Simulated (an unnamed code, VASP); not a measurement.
# In32O49 (start site: O_i (4-fold void)): VASP beside the unnamed code

Wanted: the spread between two codes on one cell, functional and k mesh. Of the first pair: The structure shown is the start of the unnamed-code relaxation below; VASP solves that cell, so the two are compared at the walk's first step.

Program: the unnamed code. Level of theory: plane waves, with VASP 6.6.1 beside it; r2SCAN. Results are calculated unless marked as measured.

## (1) Set-up

The cell holds 81 atoms: 32 In and 49 O. Cell: a = 11.607 Å, b = 11.607 Å, c = 11.607 Å, α = 56.7°, β = 56.7°, γ = 56.7°. It derives from In2O3 (In2O3 (R-3c)). Nearest the centre at fractional (0.233, 0.310, 0.176): O81 at 0.05 Å, O37 at 1.89 Å, In3 at 1.91 Å, O33 at 1.97 Å, O34 at 1.97 Å, In1 at 2.51 Å, In12 at 2.54 Å, In6 at 2.68 Å. The cell carries charge −2.

## (2) the unnamed code: relaxation, r2SCAN

The unnamed code runs on its PAW soft_1 files.

The two programs are compared at the cell with which this relaxation starts, whose forces are those of its first step.

Contents of input.yaml:

```yaml
crystal:
  lattice:
    - [5.50869548, 3.18044685, 9.70899349]
    - [-5.50869548, 3.18044685, 9.70899349]
    - [0.0, -6.36089361, 9.70899352]
  atoms:
    - { symbol: In, position: [0.32146711, 0.32146711, 0.32146711] }
    - { symbol: In, position: [0.42853289, 0.42853289, 0.42853289] }
    - { symbol: In, position: [0.17853289, 0.17853289, 0.17853289] }
    - { symbol: In, position: [0.07146711, 0.07146711, 0.07146711] }
    - { symbol: O, position: [0.02329444, 0.375, 0.22670556] }
    - { symbol: O, position: [0.375, 0.22670556, 0.02329444] }
    - { symbol: O, position: [0.22670556, 0.02329444, 0.375] }
    - { symbol: O, position: [0.47670556, 0.125, 0.27329444] }
    - { symbol: O, position: [0.27329444, 0.47670556, 0.125] }
    - { symbol: O, position: [0.125, 0.27329444, 0.47670556] }
    - { symbol: In, position: [0.32146711, 0.32146711, 0.82146711] }
    - { symbol: In, position: [0.42853289, 0.42853289, 0.92853289] }
    - { symbol: In, position: [0.17853289, 0.17853289, 0.67853289] }
    - { symbol: In, position: [0.07146711, 0.07146711, 0.57146711] }
    - { symbol: O, position: [0.02329444, 0.375, 0.72670556] }
    - { symbol: O, position: [0.375, 0.22670556, 0.52329444] }
    - { symbol: O, position: [0.22670556, 0.02329444, 0.875] }
    - { symbol: O, position: [0.47670556, 0.125, 0.77329444] }
    - { symbol: O, position: [0.27329444, 0.47670556, 0.625] }
    - { symbol: O, position: [0.125, 0.27329444, 0.97670556] }
    - { symbol: In, position: [0.32146711, 0.82146711, 0.32146711] }
    - { symbol: In, position: [0.42853289, 0.92853289, 0.42853289] }
    - { symbol: In, position: [0.17853289, 0.67853289, 0.17853289] }
    - { symbol: In, position: [0.07146711, 0.57146711, 0.07146711] }
    - { symbol: O, position: [0.02329444, 0.875, 0.22670556] }
    - { symbol: O, position: [0.375, 0.72670556, 0.02329444] }
    - { symbol: O, position: [0.22670556, 0.52329444, 0.375] }
    - { symbol: O, position: [0.47670556, 0.625, 0.27329444] }
    - { symbol: O, position: [0.27329444, 0.97670556, 0.125] }
    - { symbol: O, position: [0.125, 0.77329444, 0.47670556] }
    - { symbol: In, position: [0.32146711, 0.82146711, 0.82146711] }
    - { symbol: In, position: [0.42853289, 0.92853289, 0.92853289] }
    - { symbol: In, position: [0.17853289, 0.67853289, 0.67853289] }
    - { symbol: In, position: [0.07146711, 0.57146711, 0.57146711] }
    - { symbol: O, position: [0.02329444, 0.875, 0.72670556] }
    - { symbol: O, position: [0.375, 0.72670556, 0.52329444] }
    - { symbol: O, position: [0.22670556, 0.52329444, 0.875] }
    - { symbol: O, position: [0.47670556, 0.625, 0.77329444] }
    - { symbol: O, position: [0.27329444, 0.97670556, 0.625] }
    - { symbol: O, position: [0.125, 0.77329444, 0.97670556] }
    - { symbol: In, position: [0.82146711, 0.32146711, 0.32146711] }
    - { symbol: In, position: [0.92853289, 0.42853289, 0.42853289] }
    - { symbol: In, position: [0.67853289, 0.17853289, 0.17853289] }
    - { symbol: In, position: [0.57146711, 0.07146711, 0.07146711] }
    - { symbol: O, position: [0.52329444, 0.375, 0.22670556] }
    - { symbol: O, position: [0.875, 0.22670556, 0.02329444] }
    - { symbol: O, position: [0.72670556, 0.02329444, 0.375] }
    - { symbol: O, position: [0.97670556, 0.125, 0.27329444] }
    - { symbol: O, position: [0.77329444, 0.47670556, 0.125] }
    - { symbol: O, position: [0.625, 0.27329444, 0.47670556] }
    - { symbol: In, position: [0.82146711, 0.32146711, 0.82146711] }
    - { symbol: In, position: [0.92853289, 0.42853289, 0.92853289] }
    - { symbol: In, position: [0.67853289, 0.17853289, 0.67853289] }
    - { symbol: In, position: [0.57146711, 0.07146711, 0.57146711] }
    - { symbol: O, position: [0.52329444, 0.375, 0.72670556] }
    - { symbol: O, position: [0.875, 0.22670556, 0.52329444] }
    - { symbol: O, position: [0.72670556, 0.02329444, 0.875] }
    - { symbol: O, position: [0.97670556, 0.125, 0.77329444] }
    - { symbol: O, position: [0.77329444, 0.47670556, 0.625] }
    - { symbol: O, position: [0.625, 0.27329444, 0.97670556] }
    - { symbol: In, position: [0.82146711, 0.82146711, 0.32146711] }
    - { symbol: In, position: [0.92853289, 0.92853289, 0.42853289] }
    - { symbol: In, position: [0.67853289, 0.67853289, 0.17853289] }
    - { symbol: In, position: [0.57146711, 0.57146711, 0.07146711] }
    - { symbol: O, position: [0.52329444, 0.875, 0.22670556] }
    - { symbol: O, position: [0.875, 0.72670556, 0.02329444] }
    - { symbol: O, position: [0.72670556, 0.52329444, 0.375] }
    - { symbol: O, position: [0.97670556, 0.625, 0.27329444] }
    - { symbol: O, position: [0.77329444, 0.97670556, 0.125] }
    - { symbol: O, position: [0.625, 0.77329444, 0.47670556] }
    - { symbol: In, position: [0.82146711, 0.82146711, 0.82146711] }
    - { symbol: In, position: [0.92853289, 0.92853289, 0.92853289] }
    - { symbol: In, position: [0.67853289, 0.67853289, 0.67853289] }
    - { symbol: In, position: [0.57146711, 0.57146711, 0.57146711] }
    - { symbol: O, position: [0.52329444, 0.875, 0.72670556] }
    - { symbol: O, position: [0.875, 0.72670556, 0.52329444] }
    - { symbol: O, position: [0.72670556, 0.52329444, 0.875] }
    - { symbol: O, position: [0.97670556, 0.625, 0.77329444] }
    - { symbol: O, position: [0.77329444, 0.97670556, 0.625] }
    - { symbol: O, position: [0.625, 0.77329444, 0.97670556] }
    - { symbol: O, position: [0.232823, 0.310221, 0.176441] }
  host:
    repeats: [2, 2, 2]
    atoms:
      - { symbol: In, position: [0.64293421, 0.64293421, 0.64293421] }
      - { symbol: In, position: [0.85706579, 0.85706579, 0.85706579] }
      # ... 8 more atoms of the perfect host
total_charge: -2
basis:
  ecutwfc: 500
  xc_grid: 2
hamiltonian:
  xc: r2scan
  pseudopotentials: { kind: paw, paw: { folder: soft_1 } }
kpoints:
  mp_grid: { grid: [1, 1, 1], shift: [0.25, 0.25, 0.25] }
scf:
  occupations: { method: fixed }
  max_iter: 100
output:
  forces: true
  charged_corrections:
    epsilon: [5.22, 5.22, 4.98]
    static_epsilon: [12.14, 12.14, 15.15]
    defect_position: [0.232823, 0.310221, 0.176441]
relax:
  f_tol: 0.02
  max_steps: 80
  random_displacement: { amplitude: 0.05, seed: 6131 }
checkpoint:
  write: "../qm2.relax.run"
  compress: false
  write_wavefunctions: true
  write_every: 100000
```

The run is started by

```bash
$ dft run input.yaml --threads 10 --pin off --max-ram 37683MiB --backend cuda --events-out ev --progress --plain --runs-dir out
```

Numbers of over 12 decimals in the logs are rounded to 6 here.

Log:

```text
Engine: dft, x86_64-unknown-linux-gnu
Pseudopotentials: kind: paw
Pseudopotential: In, paw, valence charge 13, recommended cutoff 500 eV (meta_gga), soft_1/In.paw
Pseudopotential: O, paw, valence charge 6, recommended cutoff 500 eV (meta_gga), soft_1/O.paw
Functional definition: r2SCAN
  parameter k0 = 0.174
  parameter k1 = 0.065
  parameter a1 = 4.9479
  exchange = r2scan_x(k0 = k0, k1 = k1, a1 = a1)
  correlation = r2scan_c
device memory: the entry about to start is reckoned to put 5.9 GiB on a device that reports 78.6 GiB free
GPU FFT provider: cuFFT
GPU libraries: cuBLAS 13.8.2, cuFFT 12.4.0, cuSOLVER 12.3.4
Crystal: 81 atoms, lattice volume = 1020.616 Å³
Basis set: ecut = 500 eV, 25859 PW (Γ), exchange–correlation on 180×180×180 points (8 copies of the dense FFT grid, shifted against one another)
Bands: 437, of which v1, the nominal top of the filled ones, is band 356 counted from 1 (355 counted from 0)
Symmetry: 1 space group operations
k-points: 1
Non-local potential: In, projectors of the file, l = 0: 2, l = 1: 2, l = 2: 2, l = 3: 1
Non-local potential: O, projectors of the file, l = 0: 2, l = 1: 2, l = 2: 1
PAW form: soft (Blöchl's): semilocal exchange-correlation on the pseudo side does not see the compensation charge
PAW frozen core: In, regenerated for the run's functional (the file was generated under x = pbe(κ = 0.804, μ = 0.219515), c = pbe(β = 0.066725))
PAW frozen core: O, regenerated for the run's functional (the file was generated under x = pbe(κ = 0.804, μ = 0.219515), c = pbe(β = 0.066725))
PAW one-centre angular grid: In, 590 points (default); XC on 160 Gauss nodes
PAW one-centre angular grid: O, 302 points (default); XC on 160 Gauss nodes
Initial density: superposition of atomic densities (chi_scale 0.1, normalization cell, long waves kept (reshape's long-wave potential 0.29 eV rms))
Initial wavefunctions: pseudopotential atomic-orbital guess
GPU buffer pool allocated for 729000 grid points (all kernels)
GPU transforms: local potential and band sums: pruned to the plane-wave sphere, on 90×90×90
Functional: x = r2scan, c = r2scan; τ floored in thin density (d = 2e-4 eV/Å³)
SCF iter   1: F=—  HF=-207434.548444 eV  |F-HF|=—  |Δ(HF+E_count)|=         —  Δρ=7.35e-2  dr2=4.59e1  dr2_τ=3.91e0  ethr=3.10e-3  ⟨swp⟩=5.0  Hψ=1267  notcnv=0  defer=79
preconditioner: auto → Resta (q_TF=auto, 2.569 Å⁻¹)  ε∞=4.1  [insulator: Δε(μ)=0.569 eV  Ē_g=17.714 eV  n_scr=294 (ndim 8)  ℏωp=31.0 eV  f_vac=0.000  ε∞_Penn≈4.1]
SCF iter   2: F=—  HF=-207432.132134 eV  |F-HF|=—  |Δ(HF+E_count)|=    2.42e0  Δρ=5.35e-2  dr2=2.81e1  dr2_τ=2.05e0  ethr=3.10e-3  ⟨swp⟩=2.0  Hψ=833  notcnv=0  defer=79
SCF iter   3: F=—  HF=-207435.300917 eV  |F-HF|=—  |Δ(HF+E_count)|=    3.17e0  Δρ=5.88e-2  dr2=5.71e1  dr2_τ=3.50e0  ethr=3.10e-3  ⟨swp⟩=4.0  Hψ=801  notcnv=0  defer=77
SCF iter   4: F=—  HF=-207430.725950 eV  |F-HF|=—  |Δ(HF+E_count)|=    4.57e0  Δρ=1.93e-2  dr2=2.82e0  dr2_τ=2.05e-1  ethr=3.10e-3  ⟨swp⟩=3.0  Hψ=834  notcnv=0  defer=79
SCF iter   5: F=—  HF=-207430.420378 eV  |F-HF|=—  |Δ(HF+E_count)|=   3.06e-1  Δρ=1.26e-2  dr2=1.02e0  dr2_τ=4.62e-2  ethr=3.96e-4  ⟨swp⟩=2.0  Hψ=833  notcnv=0  defer=79
SCF iter   6: F=—  HF=-207430.643593 eV  |F-HF|=—  |Δ(HF+E_count)|=   2.23e-1  Δρ=2.62e-2  dr2=9.71e0  dr2_τ=3.64e-1  ethr=1.43e-4  ⟨swp⟩=2.0  Hψ=833  notcnv=0  defer=79  recentre
SCF iter   7: F=—  HF=-207430.537048 eV  |F-HF|=—  |Δ(HF+E_count)|=   1.07e-1  Δρ=1.03e-2  dr2=1.20e0  dr2_τ=4.72e-2  ethr=1.43e-4  ⟨swp⟩=3.0  Hψ=721  notcnv=0  defer=79
SCF iter   8: F=—  HF=-207430.473024 eV  |F-HF|=—  |Δ(HF+E_count)|=   6.40e-2  Δρ=7.39e-3  dr2=7.34e-1  dr2_τ=2.59e-2  ethr=1.43e-4  ⟨swp⟩=2.0  Hψ=479  notcnv=0  defer=78
SCF iter   9: F=—  HF=-207430.430182 eV  |F-HF|=—  |Δ(HF+E_count)|=   4.28e-2  Δρ=4.86e-3  dr2=3.32e-1  dr2_τ=1.05e-2  ethr=1.03e-4  ⟨swp⟩=2.0  Hψ=369  notcnv=0  defer=74
SCF iter  10: F=—  HF=-207430.416904 eV  |F-HF|=—  |Δ(HF+E_count)|=   1.33e-2  Δρ=2.78e-3  dr2=3.99e-2  dr2_τ=1.83e-3  ethr=4.67e-5  ⟨swp⟩=2.0  Hψ=369  notcnv=0  defer=76
SCF iter  11: F=—  HF=-207430.419856 eV  |F-HF|=—  |Δ(HF+E_count)|=   2.95e-3  Δρ=7.98e-3  dr2=5.80e-1  dr2_τ=2.26e-2  ethr=5.61e-6  ⟨swp⟩=3.0  Hψ=834  notcnv=0  defer=79  recentre
SCF iter  12: F=—  HF=-207430.433274 eV  |F-HF|=—  |Δ(HF+E_count)|=   1.34e-2  Δρ=1.97e-2  dr2=5.33e0  dr2_τ=1.79e-1  ethr=5.61e-6  ⟨swp⟩=2.0  Hψ=723  notcnv=0  defer=79
SCF iter  13: F=—  HF=-207430.446021 eV  |F-HF|=—  |Δ(HF+E_count)|=   1.27e-2  Δρ=7.67e-3  dr2=6.70e-1  dr2_τ=2.75e-2  ethr=5.61e-6  ⟨swp⟩=3.0  Hψ=724  notcnv=0  defer=79
SCF iter  14: F=—  HF=-207430.426060 eV  |F-HF|=—  |Δ(HF+E_count)|=   2.00e-2  Δρ=5.93e-3  dr2=4.59e-1  dr2_τ=1.09e-2  ethr=5.61e-6  ⟨swp⟩=2.0  Hψ=832  notcnv=0  defer=79
[...]
--- Relaxed structure (15 steps of the walk, 14 accepted, 0 SCFs on fresh bases) ---
  F+E_penalty+E_count = -207436.37479374 eV   max|allowed force component| = 2.427e-3 eV/Å
  atoms:
    - { symbol: In, position: [0.322917, 0.315802, 0.301861] }
    - { symbol: In, position: [0.425291, 0.425671, 0.425358] }
    - { symbol: In, position: [0.192024, 0.178134, 0.173220] }
    - { symbol: In, position: [0.068437, 0.074482, 0.074096] }
    - { symbol: O, position: [0.020325, 0.378895, 0.226233] }
    - { symbol: O, position: [0.401934, 0.121666, -0.00756772] }
    - { symbol: O, position: [0.225738, 0.018332, 0.380368] }
    - { symbol: O, position: [0.494735, 0.104112, 0.300707] }
    - { symbol: O, position: [0.267648, 0.512096, 0.118940] }
    - { symbol: O, position: [0.124478, 0.274770, 0.473201] }
    - { symbol: In, position: [0.323957, 0.314594, 0.819604] }
    - { symbol: In, position: [0.422586, 0.433034, 0.938015] }
    - { symbol: In, position: [0.179416, 0.182427, 0.673770] }
    - { symbol: In, position: [0.069469, 0.071793, 0.572710] }
    - { symbol: O, position: [0.021378, 0.376655, 0.727313] }
    - { symbol: O, position: [0.371995, 0.231059, 0.513835] }
    - { symbol: O, position: [0.226531, 0.034371, 0.873023] }
    - { symbol: O, position: [0.478930, 0.133660, 0.740559] }
    - { symbol: O, position: [0.273289, 0.475328, 0.626407] }
    - { symbol: O, position: [0.121184, 0.276620, 0.979022] }
    - { symbol: In, position: [0.319422, 0.816693, 0.329307] }
    - { symbol: In, position: [0.427115, 0.923319, 0.435924] }
    - { symbol: In, position: [0.177714, 0.690772, 0.181998] }
    - { symbol: In, position: [0.071812, 0.576586, 0.075987] }
    - { symbol: O, position: [0.012850, 0.880586, 0.228240] }
    - { symbol: O, position: [0.374582, 0.738794, 0.021544] }
    - { symbol: O, position: [0.222729, 0.528339, 0.377321] }
    - { symbol: O, position: [0.476395, 0.622936, 0.276287] }
    - { symbol: O, position: [0.251794, 0.951883, 0.148520] }
    - { symbol: O, position: [0.121304, 0.771753, 0.484610] }
    - { symbol: In, position: [0.321270, 0.827285, 0.826940] }
    - { symbol: In, position: [0.423636, 0.950744, 0.936855] }
    - { symbol: In, position: [0.176911, 0.673479, 0.686547] }
    - { symbol: In, position: [0.069604, 0.572922, 0.572896] }
    - { symbol: O, position: [0.023809, 0.873513, 0.728607] }
    - { symbol: O, position: [0.373261, 0.721038, 0.531585] }
    - { symbol: O, position: [0.226349, 0.515317, 0.883543] }
    - { symbol: O, position: [0.473240, 0.626240, 0.777271] }
    - { symbol: O, position: [0.270159, 0.976337, 0.629680] }
    - { symbol: O, position: [0.119318, 0.786070, 0.974953] }
    - { symbol: In, position: [0.823457, 0.323613, 0.318890] }
    - { symbol: In, position: [0.926355, 0.429776, 0.428706] }
    - { symbol: In, position: [0.678104, 0.178507, 0.178163] }
    - { symbol: In, position: [0.554497, 0.079417, 0.074498] }
[...]
- { symbol: In, position: [0.820255, 0.322071, 0.822699] }
    - { symbol: In, position: [0.926270, 0.429930, 0.930543] }
    - { symbol: In, position: [0.674756, 0.176636, 0.676045] }
    - { symbol: In, position: [0.568848, 0.070613, 0.561887] }
[...]
- { symbol: In, position: [0.816315, 0.824353, 0.322105] }
    - { symbol: In, position: [0.930224, 0.930523, 0.428259] }
    - { symbol: In, position: [0.677088, 0.679920, 0.180820] }
    - { symbol: In, position: [0.567135, 0.578838, 0.070215] }
[...]
- { symbol: O, position: [0.625225, 0.768012, 0.480864] }
    - { symbol: In, position: [0.820198, 0.823926, 0.822844] }
    - { symbol: In, position: [0.923095, 0.933730, 0.929027] }
    - { symbol: In, position: [0.676928, 0.679719, 0.679699] }
    - { symbol: In, position: [0.569617, 0.566081, 0.579134] }
    - { symbol: O, position: [0.523828, 0.875296, 0.724275] }
    - { symbol: O, position: [0.873266, 0.727483, 0.525135] }
    - { symbol: O, position: [0.725146, 0.525301, 0.875975] }
    - { symbol: O, position: [0.974522, 0.625206, 0.777106] }
    - { symbol: O, position: [0.775639, 0.974889, 0.624926] }
    - { symbol: O, position: [0.622092, 0.779407, 0.977856] }
    - { symbol: O, position: [0.344583, 0.260223, 0.130937] }
```

Elapsed: 20 s, on 1 × NVIDIA H100 80GB HBM3 with 10 threads of AMD EPYC 7R13 (Zen 3), shared host; peak memory 2.1 GiB.

Reading the cycles: dr2 is the Hartree energy of the density residual (eV), the measure of convergence; HF is the Harris–Foulkes estimate of the energy, which meets the free energy F at convergence.

[end of part 1 of 2]

[Lines on the potential files, build, host, timing and source positions are cut from VASP's logs without a mark.]

[Logs are printed without paths, hosts, clocks, repeated set-up lines and the standing remarks that a program may print on its own settings, such as how far it seeks lower states.]

[Hosts, paths, dates, database ids (printed as entryN), source tags and the programs' standing remarks are cut or masked in the printed files.]

[VASP runs that did not converge can be left out without a line of their own.]
